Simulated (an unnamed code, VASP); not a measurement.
# ZrO2 (Cubic zirconia) in two plane-wave programs

Aim: how closely do two programs agree when they are given the same cell, functional and k mesh? The cell is taken from a series of runs on this material, whose earlier steps may have relaxed, scaled, displaced or heated it; both programs get it as it stands.

Main program and level: unnamed code; plane waves, with VASP 6.6.1 beside it; PBE.

## 1. Starting point

It takes space group Fm-3m (No. 225, cubic). Conventional cell: a = 5.216 Å, b = 5.216 Å, c = 5.216 Å, α = 90.00°, β = 90.00°, γ = 90.00°. Nearest to O lie 4 Zr at 2.26 Å. Nearest to Zr lie 8 O at 2.26 Å. Farther neighbours and most contacts between anions are not listed.

## 2. The unnamed code: zone-centre phonons, PBE

The unnamed code runs on its PAW soft_1 files.

Second derivatives magnify differences that forces hide, and they need a tight electronic threshold.

Contents of input.yaml:

```yaml
crystal:
  lattice:
    - [0.0, 2.6081101314, 2.6081101314]
    - [2.6081101314, 0.0, 2.6081101314]
    - [2.6081101314, 2.6081101314, 0.0]
  atoms:
    - { symbol: O, position: [0.25, 0.25, 0.25] }
    - { symbol: O, position: [0.75, 0.75, 0.75] }
    - { symbol: Zr, position: [0.0, 0.0, 0.0] }
kpoints:
  mp_grid: { grid: [8, 8, 8] }
hamiltonian:
  xc: pbe
  pseudopotentials: { kind: paw, paw: { folder: soft_1 } }
scf:
  occupations: { method: fixed }
output:
  eigenvalues: true
phonons:
  method: dfpt
  dielectric: true
  rigid_motions: translations
```

Command:

```console
> dft run input.yaml --threads 4 --pin off --max-ram 10240MiB --backend cpu --events-out ev --progress --plain --runs-dir out
```

Numbers of over 12 decimals in the logs are rounded to 6 here.

Log:

```text
Engine: dft, x86_64-unknown-linux-gnu
Pseudopotentials: kind: paw
Pseudopotential: O, paw, valence charge 6, recommended cutoff 420 eV (normal), soft_1/O.paw
Pseudopotential: Zr, paw, valence charge 12, recommended cutoff 420 eV (normal), soft_1/Zr.paw
Functional definition: PBE
  parameter kappa = 0.804
  parameter beta = 0.066725
  exchange = pbe_x(kappa = kappa, mu = beta*pi^2/3)
  correlation = pbe_c(beta = beta)
Crystal: 3 atoms, lattice volume = 35.482 Å³
Basis set: ecut = 420 eV, 701 PW (Γ), exchange–correlation on 50×50×50 points (8 copies of the dense FFT grid, shifted against one another)
Bands: 16, of which v1, the nominal top of the filled ones, is band 12 counted from 1 (11 counted from 0)
Symmetry: 48 space group operations
k-points: 95 of 512 (irreducible under 4 space group operations, time reversal used)
Non-local potential: O, projectors of the file, l = 0: 2, l = 1: 2, l = 2: 1
Non-local potential: Zr, projectors of the file, l = 0: 3, l = 1: 2, l = 2: 2, l = 3: 1
PAW form: soft (Blöchl's): semilocal exchange-correlation on the pseudo side does not see the compensation charge
PAW one-centre angular grid: O, 110 points (default); XC on 64 Gauss nodes
PAW one-centre angular grid: Zr, 590 points (default); XC on 64 Gauss nodes
Initial density: superposition of atomic densities (chi_scale 0.1, normalization cell, long waves kept (reshape's long-wave potential 0.00 eV rms))
Initial wavefunctions: pseudopotential atomic-orbital guess
Functional: x = pbe(κ = 0.804, μ = 0.219515), c = pbe(β = 0.066725)
SCF iter   1: F=—  HF=-5323.795144 eV  |F-HF|=—  |Δ(HF+E_count)|=         —  Δρ=5.19e-2  dr2=9.31e-1  ethr=3.10e-3  ⟨swp⟩=4.0  Hψ=6588  notcnv=0  defer=189
preconditioner: auto → none  [insulator: Δε(μ)=3.511 eV  Ē_g=16.891 eV  n_scr=14 (ndim 8)  ℏωp=29.2 eV  f_vac=0.000  ε∞_Penn≈4.0]
SCF iter   2: F=—  HF=-5323.783704 eV  |F-HF|=—  |Δ(HF+E_count)|=   1.14e-2  Δρ=4.02e-2  dr2=3.19e-1  ethr=3.10e-3  ⟨swp⟩=2.5  Hψ=3046  notcnv=0  defer=190
SCF iter   3: F=—  HF=-5323.781570 eV  |F-HF|=—  |Δ(HF+E_count)|=   2.13e-3  Δρ=1.81e-2  dr2=1.40e-1  ethr=1.33e-3  ⟨swp⟩=2.0  Hψ=2363  notcnv=0  defer=190
SCF iter   4: F=—  HF=-5323.773318 eV  |F-HF|=—  |Δ(HF+E_count)|=   8.25e-3  Δρ=2.37e-3  dr2=1.19e-3  ethr=5.82e-4  ⟨swp⟩=2.1  Hψ=2332  notcnv=0  defer=190
SCF iter   5: F=—  HF=-5323.774257 eV  |F-HF|=—  |Δ(HF+E_count)|=   9.39e-4  Δρ=5.21e-4  dr2=6.77e-5  ethr=4.94e-6  ⟨swp⟩=2.1  Hψ=2848  notcnv=0  defer=190
SCF iter   6: F=—  HF=-5323.774257 eV  |F-HF|=—  |Δ(HF+E_count)|=   2.33e-8  Δρ=9.92e-5  dr2=3.11e-6  ethr=2.82e-7  ⟨swp⟩=2.1  Hψ=2077  notcnv=0  defer=4
SCF iter   7: F=—  HF=-5323.774257 eV  |F-HF|=—  |Δ(HF+E_count)|=   3.05e-7  Δρ=1.62e-5  dr2=8.69e-8  ethr=1.29e-8  ⟨swp⟩=2.0  Hψ=2153  notcnv=0
SCF iter   8: F=—  HF=-5323.774257 eV  |F-HF|=—  |Δ(HF+E_count)|=   9.74e-8  Δρ=1.25e-6  dr2=3.08e-10  ethr=3.62e-10  ⟨swp⟩=2.0  Hψ=2563  notcnv=0
SCF iter   9: F=-5323.774257 eV  HF=-5323.774257 eV  |F-HF|=9.09e-13  |Δ(HF+E_count)|=  5.98e-10  Δρ=1.12e-7  dr2=2.33e-12  ethr=1.00e-12  ⟨swp⟩=7.1  Hψ=8102  notcnv=0
SCF 1 converged in 9 iterations: F = -5323.774257 eV  dr2 = 2.33e-12
  greatest PAW one-centre occupation: 0.997 electrons in one spin orbital (limit 2), on the Zr atom at site 2 (counted from 0), in its partial waves of l = 0
DFPT response loops at Γ: preconditioner auto → none (the input reference at scf.mixing.eps_inf says where Resta's filter doesn't serve); β = 0.50; Broyden in place of MSR1
SCF converged after 9 iterations
Free energy (F): -5323.774257 eV
Harris-Foulkes:  -5323.774257 eV  (|F-HF|=9.09e-13)
Internal energy: -5323.774257 eV  (E = F + TS)
E sigma→0 (E₀):  -5323.774257 eV
Fermi energy:    10.944163 eV
--- Per-component energies (eV) ---
  E_band       = -89.477026
  E_kinetic    = 650.173056
  E_local      = -1168.210444  (includes V_loc(G=0)·N_el)
  E_nonlocal   = 175.358890
  E_hartree    = 399.437247
  E_xc         = -298.811650
  E_vxc        = -366.670256  (∫ρ·V_xc dr)
  E_paw        = -3287.711387  (= ΣΔE_a)
  E_vpaw       = -179.004270  (= ΣTr[D̂ρ^β])
  E_aug_tail   = 0.001517  (compensation charges beyond the density's cutoff)
  E_ewald      = -1794.011485
  E_smearing   = -0.000000  (= −TS)
  E_closure    = 0.000000  (closes the sum)
  Σ components = -5323.774257   (vs F -5323.774257, Δ=0.00e0)
--- Band table (eV; the first three rows and the last of 95) ---
  k-point 0: bands = [... 8 lower, 6.1240, 10.4393, 10.4393, 10.4393, 14.0994, 14.0994, 16.9811, 19.4499]
  k-point 1: bands = [... 8 lower, 6.4906, 10.0756, 10.1860, 10.1860, 14.3437, 14.3437, 17.4557, 19.0032]
  k-point 2: bands = [... 8 lower, 7.3663, 9.3577, 9.7289, 9.7289, 14.6954, 14.6954, 17.2388, 18.8867]
  k-point 94: bands = [... 8 lower, 8.6939, 8.6939, 9.6542, 10.7637, 15.0650, 15.1588, 16.6157, 16.6157]
--- Phonons (Γ-DFPT): 2 representative perturbations + reference, on 95 of 512 k-points (Σ response iterations 6) ---
  k mesh reduced under 4 symmetry operations, with k and −k counted as one. Each operation leaves every solved perturbation unchanged. A smaller set is not considered because the run solves the response to a homogeneous field
  ASR residual: 7.503e-5 → 0.000e0 eV/Å²; symmetrization residual: 1.804e-6 eV/Å²
  ASR residual per site (eV/Å²): 8.17e-6 8.17e-6 7.50e-5
  Γ frequencies (cm⁻¹): 0.00 0.00 0.00 141.28 141.28 141.28 501.75 501.75 501.75
  ε∞ (high-frequency dielectric tensor):
        5.915798    -0.000000    -0.000000
        0.000000     5.915798     0.000000
       -0.000000    -0.000000     5.915798
  ε⁰ (static dielectric tensor: ions relaxed, cell fixed):
      102.824064    -0.000000     0.000000
       -0.000000   102.824064     0.000000
        0.000000     0.000000   102.824064
  ε⁰ − ε∞ (ionic part):
       96.908266    -0.000000     0.000000
       -0.000000    96.908266     0.000000
        0.000000     0.000000    96.908266
  softest optical mode at Γ: 141.28 cm⁻¹; the repairs (sum rule, projections) moved no ω² at Γ by more than (0.71 cm⁻¹)²
  Born effective charges Z* (e; rows j = field, columns β = displacement):
    site 0:
        -2.87413    0.00000   -0.00000
         0.00000   -2.87413    0.00000
        -0.00000    0.00000   -2.87413
    site 1:
        -2.87413    0.00000   -0.00000
        -0.00000   -2.87413   -0.00000
         0.00000    0.00000   -2.87413
    site 2:
         5.74826   -0.00000    0.00000
         0.00000    5.74826    0.00000
         0.00000   -0.00000    5.74826
  Z* charge neutrality: 2.079e-5 e pre-enforcement
  k-mesh period / interband length: 29.5 Å / 1.33 Å = 22.23 at k = (0.0000, 0.0000, 0.0000), direct gap 3.660 eV — 14 or more, which is no proof of convergence
  optical modes at Γ without the LO–TO term, one row a degenerate level:
      ω (cm⁻¹)  modes    IR ((D/Å)²/amu)
        141.28      3            96.5418
        501.75      3             0.0000
  optical modes at Γ + LO–TO along q̂ = [1.0000, 0.0000, 0.0000]:
      ω (cm⁻¹)  modes    IR ((D/Å)²/amu)
        141.28      2            64.3612
        501.75      3             0.0000
        589.02      1            32.1806
  optical modes at Γ + LO–TO along q̂ = [0.0000, 1.0000, 0.0000]:
      ω (cm⁻¹)  modes    IR ((D/Å)²/amu)
        141.28      2            64.3612
        501.75      3             0.0000
        589.02      1            32.1806
  optical modes at Γ + LO–TO along q̂ = [0.0000, 0.0000, 1.0000]:
      ω (cm⁻¹)  modes    IR ((D/Å)²/amu)
        141.28      2            64.3612
        501.75      3             0.0000
        589.02      1            32.1806
```

The job ended after 4.4 s (4 threads of Intel Xeon Platinum 8581C at 2.30GHz (Emerald Rapids), shared host; peak memory 0.55 GiB).

The column dr2 measures how far the density is from self-consistency, as an energy; F and HF (Harris–Foulkes) agree once it is small.

[end of part 1 of 3]

[Lines on the potential files, build, host, timing and source positions are cut from VASP's logs without a mark.]

[Logs are printed without paths, hosts, clocks, repeated set-up lines and the standing remarks that a program may print on its own settings, such as how far it seeks lower states.]

[Hosts, paths, dates, database ids (printed as entryN), source tags and the programs' standing remarks are cut or masked in the printed files.]

[VASP runs that did not converge can be left out without a line of their own.]
